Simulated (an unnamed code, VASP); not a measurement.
# Cross-check of RbCl between VASP and the unnamed code

Wanted: the spread between two codes on one cell, functional and k mesh.

Calculated with the unnamed code; plane waves, with VASP 6.6.1 beside it; single point at LDA.

## 1. Starting point

Symmetry: Pm-3m, No. 221, cubic system. The conventional cell has a = 3.740 Å, b = 3.740 Å, c = 3.740 Å, α = 90.00°, β = 90.00°, γ = 90.00°. Nearest to Rb lie 8 Cl at 3.24 Å. Nearest to Cl lie 8 Rb at 3.24 Å. Farther neighbours and most contacts between anions are not listed.

Coordinates:

```xyz
2
Lattice="3.7400 0.0000 0.0000 0.0000 3.7400 0.0000 0.0000 0.0000 3.7400" Properties=species:S:1:pos:R:3 pbc="T T T"
Rb    0.0000    0.0000    0.0000
Cl    1.8700    1.8700    1.8700
```

## 2. VASP: single point, LDA

A single point gives forces, pressure and levels at one fixed geometry, so differences don't come from the geometry; what else differs is listed under the comparison.

Lines of VASP's logs that name or quote its potential files are left out.

Contents of INCAR:

```
SYSTEM = RbCl
PREC = Accurate
ENCUT = 400
EDIFF = 1E-07
NELM = 100
ISMEAR = 0
SIGMA = 0.01
LREAL = .FALSE.
ALGO = Normal
GGA = CA
NBANDS = 14
LORBIT = 11
LWAVE = .FALSE.
LCHARG = .FALSE.
KPAR = 4
```

Contents of POSCAR:

```
RbCl
1.0
    3.7400000000      0.0000000000      0.0000000000
    0.0000000000      3.7400000000      0.0000000000
    0.0000000000      0.0000000000      3.7400000000
Rb Cl
1 1
Direct
    0.0000000000      0.0000000000      0.0000000000
    0.5000000000      0.5000000000      0.5000000000
```

Contents of KPOINTS:

```
Automatic mesh
0
Gamma
5 5 5
0 0 0
```

Potentials, in the order of the species: Rb_sv and Cl (PBE family, release 64).

Command:

```console
> mpirun -np 4 vasp_std
```

Numbers of over 12 decimals in the logs are rounded to 6 here.

Log:

```text
[banner, memory and clock lines left out]
running    4 mpi-ranks, on    1 nodes
 distrk:  each k-point on    1 cores,    4 groups
 distr:  one band on    1 cores,    1 groups

 POSCAR found type information on POSCAR RbCl
 POSCAR found :  2 types and       2 ions
|                                                                             |
|               ----> ADVICE to this user running VASP <----                  |
|                                                                             |
|     You enforced a specific xc type in the INCAR file but a different       |
|     [... a line on the potential file left out ...]
|     I HOPE YOU KNOW WHAT YOU ARE DOING!                                     |
|                                                                             |

 LDA part: xc-table for (Slater(with rela. corr.)+CA(PZ))
 , standard interpolation
 POSCAR, INCAR and KPOINTS ok, starting setup
 FFT: planning ... GRIDC
 FFT: planning ... GRID_SOFT
 FFT: planning ... GRID
 WAVECAR not read
 entering main loop
       N       E                     dE             d eps       ncg     rms          rms(c)
DAV:   1     0.628874753680E+02    0.62887E+02   -0.61637E+03   280   0.835E+02
DAV:   2    -0.433989943507E+01   -0.67227E+02   -0.64074E+02   416   0.170E+02
DAV:   3    -0.755870609117E+01   -0.32188E+01   -0.32120E+01   354   0.368E+01
DAV:   4    -0.762282758961E+01   -0.64121E-01   -0.64116E-01   394   0.557E+00
DAV:   5    -0.762350921678E+01   -0.68163E-03   -0.68162E-03   368   0.481E-01    0.358E+00
DAV:   6    -0.736367143493E+01    0.25984E+00   -0.27873E-01   328   0.353E+00    0.261E+00
DAV:   7    -0.732702810249E+01    0.36643E-01   -0.77872E-02   358   0.194E+00    0.138E+00
DAV:   8    -0.732321838741E+01    0.38097E-02   -0.12220E-02   364   0.686E-01    0.124E-01
DAV:   9    -0.732302599446E+01    0.19239E-03   -0.61485E-04   352   0.164E-01    0.691E-02
DAV:  10    -0.732303142712E+01   -0.54327E-05   -0.12222E-04   376   0.716E-02    0.172E-02
DAV:  11    -0.732303266184E+01   -0.12347E-05   -0.24773E-06   334   0.110E-02    0.695E-03
DAV:  12    -0.732303262529E+01    0.36550E-07   -0.96695E-07   334   0.777E-03
   1 F= -.73230326E+01 E0= -.73230326E+01  d E =-.280108E-68
```

From OUTCAR (step 2):

```text
ion  position               nearest neighbor table
   1  0.000  0.000  0.000-   2 3.24   2 3.24   2 3.24   2 3.24   2 3.24   2 3.24   2 3.24   2 3.24

  LATTYP: Found a simple cubic cell.
 ALAT       =     3.7400000000

 Subroutine GETGRP returns: Found 48 space group operations
 (whereof 48 operations were pure point group operations)

The static configuration has the point symmetry O_h .

 Found     10 irreducible k-points:

   k-points           NKPTS =     10   k-points in BZ     NKDIM =     10   number of bands    NBANDS=     14

   dimension x,y,z NGX =    24 NGY =   24 NGZ =   24
   dimension x,y,z NGXF=    48 NGYF=   48 NGZF=   48

   ENCUT  =  400.0 eV  29.40 Ry    5.42 a.u.   6.10  6.10  6.10*2*pi/ulx,y,z

   NELECT =      16.0000    total number of electrons

 k-points in reciprocal lattice and weights: Automatic mesh
   0.00000000  0.00000000  0.00000000       0.008
   0.20000000  0.00000000  0.00000000       0.048
   0.40000000  0.00000000  0.00000000       0.048
   0.20000000  0.20000000  0.00000000       0.096
   0.40000000  0.20000000  0.00000000       0.192
   0.40000000  0.40000000  0.00000000       0.096
   0.20000000  0.20000000  0.20000000       0.064
   0.40000000  0.20000000  0.20000000       0.192
   0.40000000  0.40000000  0.20000000       0.192
   0.40000000  0.40000000  0.40000000       0.064

 average (electrostatic) potential at core
       1 -36.3621       2 -93.0196

 E-fermi :  -0.1196

 k-point     1 :       0.0000    0.0000    0.0000
  band No.  band energies     occupation
    ...
      4      -8.3013      2.00000
      5      -8.3013      2.00000
      6      -0.2486      2.00000
      7      -0.2486      2.00000
      8      -0.2486      2.00000
      9       5.1322      0.00000
     10       5.5565      0.00000
     11       5.5565      0.00000
     12      11.1655      0.00000
     13      11.1655      0.00000
    ...

 k-point     2 :       0.2000    0.0000    0.0000
  band No.  band energies     occupation
    ...
      4      -8.2571      2.00000
      5      -8.2571      2.00000
      6      -1.0450      2.00000
      7      -0.3271      2.00000
      8      -0.3271      2.00000
      9       5.9222      0.00000
     10       6.1869      0.00000
     11       6.6645      0.00000
     12      10.9353      0.00000
     13      10.9353      0.00000
    ...

 k-point     3 :       0.4000    0.0000    0.0000
  band No.  band energies     occupation
    ...
      4      -8.1833      2.00000
      5      -8.1833      2.00000
      6      -2.0283      2.00000
      7      -0.4608      2.00000
      8      -0.4608      2.00000
      9       6.8603      0.00000
     10       8.0882      0.00000
     11       8.5319      0.00000
     12       9.8962      0.00000
     13      10.9237      0.00000
    ...

  Total        0.3908609      0.3908609      0.3908609      0.0000000      0.0000000      0.0000000
  in kB       11.9706586     11.9706586     11.9706586      0.0000000      0.0000000      0.0000000
  external PRESSURE =      11.9706586 kB  Pullay stress =       0.0000000 kB

  energy-cutoff  :      400.00
  volume of cell :       52.31
      direct lattice vectors                 reciprocal lattice vectors
     3.740000000  0.000000000  0.000000000     0.267379679  0.000000000  0.000000000
     0.000000000  3.740000000  0.000000000     0.000000000  0.267379679  0.000000000
     0.000000000  0.000000000  3.740000000     0.000000000  0.000000000  0.267379679

 POSITION                                       TOTAL-FORCE (eV/Angst)
 -----------------------------------------------------------------------------------
      0.00000      0.00000      0.00000         0.000000      0.000000      0.000000
      1.87000      1.87000      1.87000         0.000000      0.000000      0.000000
 -----------------------------------------------------------------------------------
    total drift:                                0.000000      0.000000     -0.000000

  FREE ENERGIE OF THE ION-ELECTRON SYSTEM (eV)
  ---------------------------------------------------
  free  energy   TOTEN  =        -7.3230326253 eV

  energy  without entropy=       -7.3230326253  energy(sigma->0) =       -7.32303263

 total charge
# of ion       s       p       d       tot
------------------------------------------
    1        1.938   5.359   0.036   7.334
    2        1.574   3.519   0.000   5.093
--------------------------------------------------
tot          3.513   8.878   0.036  12.427

[... 3 further parts left out ...]
```

The run ends at a pressure of 1.20 GPa.

## 3. The unnamed code: single point, LDA

The unnamed code runs on its default PAW (the set named soft_2) files.

The same cell, functional (in two slightly different forms), mesh and smearing now go to the unnamed code, which takes its cutoff from its data sets.

Contents of input.yaml:

```yaml
crystal:
  lattice:
    - [3.74, 0.0, 0.0]
    - [0.0, 3.74, 0.0]
    - [0.0, 0.0, 3.74]
  atoms:
    - { symbol: Rb, position: [0.0, 0.0, 0.0] }
    - { symbol: Cl, position: [0.5, 0.5, 0.5] }
hamiltonian:
  xc: lda
  pseudopotentials: { kind: paw }
kpoints:
  mp_grid: { grid: [5, 5, 5] }
scf:
  occupations: { method: gaussian, width: 0.01 }
  n_extra_bands: 4
output:
  forces: true
  stress: true
  eigenvalues: true
```

Command:

```console
> dft run input.yaml --threads 2 --pin off --max-ram 4608MiB --backend cpu --events-out ev --progress --plain --runs-dir out
```

Log:

```text
scf.n_extra_bands = 4 over 8 filled bands (N_el = 16.0): the run solves 12 bands
Engine: dft, aarch64-unknown-linux-gnu
Pseudopotentials: kind: paw
Pseudopotential: Rb, paw, valence charge 9, recommended cutoff 420 eV (normal), Rb.paw
Pseudopotential: Cl, paw, valence charge 7, recommended cutoff 420 eV (normal), Cl.paw
Functional definition: SPW92
  exchange = slater_x
  correlation = pw_c
Crystal: 2 atoms, lattice volume = 52.314 Å³
Basis set: ecut = 420 eV, 1021 PW (Γ)
Bands: 12, of which v1, the nominal top of the filled ones, is band 8 counted from 1 (7 counted from 0)
Symmetry: 48 space group operations
Space group: Pm-3m (ITA 221), of the structure as read, at distance tolerance 3.7e-5 Å
k-points: 10 of 125
Non-local potential: Rb, projectors of the file, l = 0: 3, l = 1: 2, l = 2: 2
Non-local potential: Cl, projectors of the file, l = 0: 2, l = 1: 2, l = 2: 2
PAW form: soft (Blöchl's): semilocal exchange-correlation on the pseudo side does not see the compensation charge
PAW frozen core: Rb, regenerated for the run's functional, and the local potential with it (the file was generated under x = pbe(κ = 0.804, μ = 0.219515), c = pbe(β = 0.066725))
PAW frozen core: Cl, regenerated for the run's functional, and the local potential with it (the file was generated under x = pbe(κ = 0.804, μ = 0.219515), c = pbe(β = 0.066725))
PAW one-centre angular grid: Rb, 110 points (default); XC on 64 Gauss nodes
PAW one-centre angular grid: Cl, 110 points (default); XC on 64 Gauss nodes
Initial density: superposition of atomic densities (neutral atoms: chi_scale 0, normalization atom), corrected by the library's trained network
Initial wavefunctions: pseudopotential atomic-orbital guess
Functional: x = slater, c = lda
SCF iter   1: F=—  HF=-4218.751722 eV  |F-HF|=—  |Δ(HF+E_count)|=         —  Δρ=6.61e-3  dr2=2.37e-2  ethr=1.77e-3  ⟨swp⟩=8.1  Hψ=854  notcnv=0
preconditioner: auto → none  [insulator: Δε(μ)=5.234 eV  Ē_g=13.996 eV  σ=0.010 eV  W_gap=1.00  n_scr=6 (ndim 8)  ℏωp=19.2 eV  f_vac=0.000  D(μ)=0.00/eV (n_scr^D=0)  ε∞_Penn≈2.9]
SCF iter   2: F=—  HF=-4218.745647 eV  |F-HF|=—  |Δ(HF+E_count)|=   6.07e-3  Δρ=2.97e-3  dr2=2.29e-3  ethr=1.48e-4  ⟨swp⟩=2.9  Hψ=285  notcnv=0
SCF iter   3: F=—  HF=-4218.745129 eV  |F-HF|=—  |Δ(HF+E_count)|=   5.18e-4  Δρ=1.25e-3  dr2=4.33e-4  ethr=1.43e-5  ⟨swp⟩=2.3  Hψ=193  notcnv=0
SCF iter   4: F=—  HF=-4218.745039 eV  |F-HF|=—  |Δ(HF+E_count)|=   9.00e-5  Δρ=4.43e-5  dr2=3.10e-7  ethr=2.71e-6  ⟨swp⟩=1.0  Hψ=120  notcnv=0
SCF iter   5: F=—  HF=-4218.745045 eV  |F-HF|=—  |Δ(HF+E_count)|=   6.26e-6  Δρ=1.15e-5  dr2=1.51e-8  ethr=1.94e-9  ⟨swp⟩=3.4  Hψ=257  notcnv=0
SCF iter   6: F=-4218.745045 eV  HF=-4218.745045 eV  |F-HF|=1.08e-9  |Δ(HF+E_count)|=   2.40e-9  Δρ=1.96e-6  dr2=1.61e-9  ethr=9.41e-11  ⟨swp⟩=2.7  Hψ=439  notcnv=0
SCF 1 converged in 6 iterations: F = -4218.745045 eV  dr2 = 1.61e-9
  greatest PAW one-centre occupation: 0.973 electrons in one spin orbital (limit 2), on the Rb atom at site 0 (counted from 0), in its partial waves of l = 0
SCF converged after 6 iterations
Free energy (F): -4218.745045 eV
Harris-Foulkes:  -4218.745045 eV  (|F-HF|=1.08e-9)
Internal energy: -4218.745045 eV  (E = F + TS)
E sigma→0 (E₀):  -4218.745045 eV
Fermi energy:    6.341188 eV
--- Per-component energies (eV) ---
  E_band       = -68.676341
  E_kinetic    = 356.334702
  E_local      = -651.735343  (includes V_loc(G=0)·N_el)
  E_nonlocal   = 207.711903
  E_hartree    = 158.510213
  E_xc         = -236.543872
  E_vxc        = -259.886245  (∫ρ·V_xc dr)
  E_paw        = -3148.900685  (= ΣΔE_a)
  E_vpaw       = -38.121394  (= ΣTr[D̂ρ^β])
  E_aug_tail   = 0.000098  (compensation charges beyond the density's cutoff)
  E_ewald      = -904.583813
  E_core_change = 0.461751  (= ΣΔE_core)
  E_smearing   = -0.000000  (= −TS)
  E_closure    = -0.000000  (closes the sum)
  Σ components = -4218.745045   (vs F -4218.745045, Δ=0.00e0)
--- Forces (eV/Å), atoms counted from 1 ---
  atom   1  Rb    -0.00000000     0.00000000     0.00000000
  atom   2  Cl     0.00000000    -0.00000000     0.00000000
  max |Σ_I F_I| component: 2.63e-30 eV/Å
--- Stress (GPa, compression-positive) ---
        1.059974       0.000000       0.000000
        0.000000       1.059974       0.000000
        0.000000      -0.000000       1.059974
  P = ⅓ Tr σ = 1.0600 GPa (10.600 kbar)
--- Band table (eV; the first three rows and the last of 10) ---
  k-point 0: bands = [... 4 lower, -4.3978, 3.6560, 3.6560, 3.6560, 9.0201, 9.4699, 9.4699, 15.0318]
  k-point 1: bands = [... 4 lower, -4.3537, 2.8621, 3.5790, 3.5790, 9.8351, 10.0759, 10.5702, 14.8086]
  k-point 2: bands = [... 4 lower, -4.2804, 1.8823, 3.4479, 3.4479, 10.7826, 11.9801, 12.4246, 13.6829]
  k-point 9: bands = [... 4 lower, -4.8647, 2.2222, 2.2222, 2.4246, 12.3658, 13.1739, 13.1739, 14.1343]
```

Wall time 0.79 s (2 threads of Arm Neoverse N1, shared host); peak memory 0.24 GiB.

The run ends at a pressure of 1.06 GPa.

## 4. Side by side

Known differences besides the PAW data sets themselves: the two LDA forms differ slightly; the cutoff is 420 eV in the unnamed code and 400 eV in VASP; the unnamed code makes its cores anew for this functional, VASP keeps those of its PBE data sets. Total energies have different zeros and are not compared.

Both answers:

```csv
quantity,unnamed code,VASP,difference
pressure (GPa),1.06,1.20,-0.14
gap on the k mesh (eV),5.358,5.374,-0.017
```

## 5. Results

```
difference in gap on the k mesh (single point, LDA) : -0.017 eV
```

In words: The difference in gap on the k mesh is -0.017 eV (single point, LDA), within the 0.08 eV picked in this series as the mark of a large difference. How closely two codes agree says nothing of how well the functional describes the real material.

[Lines on the potential files, build, host, timing and source positions are cut from VASP's logs without a mark.]

[Logs are printed without paths, hosts, clocks, repeated set-up lines and the standing remarks that a program may print on its own settings, such as how far it seeks lower states.]

[Hosts, paths, dates, database ids (printed as entryN), source tags and the programs' standing remarks are cut or masked in the printed files.]
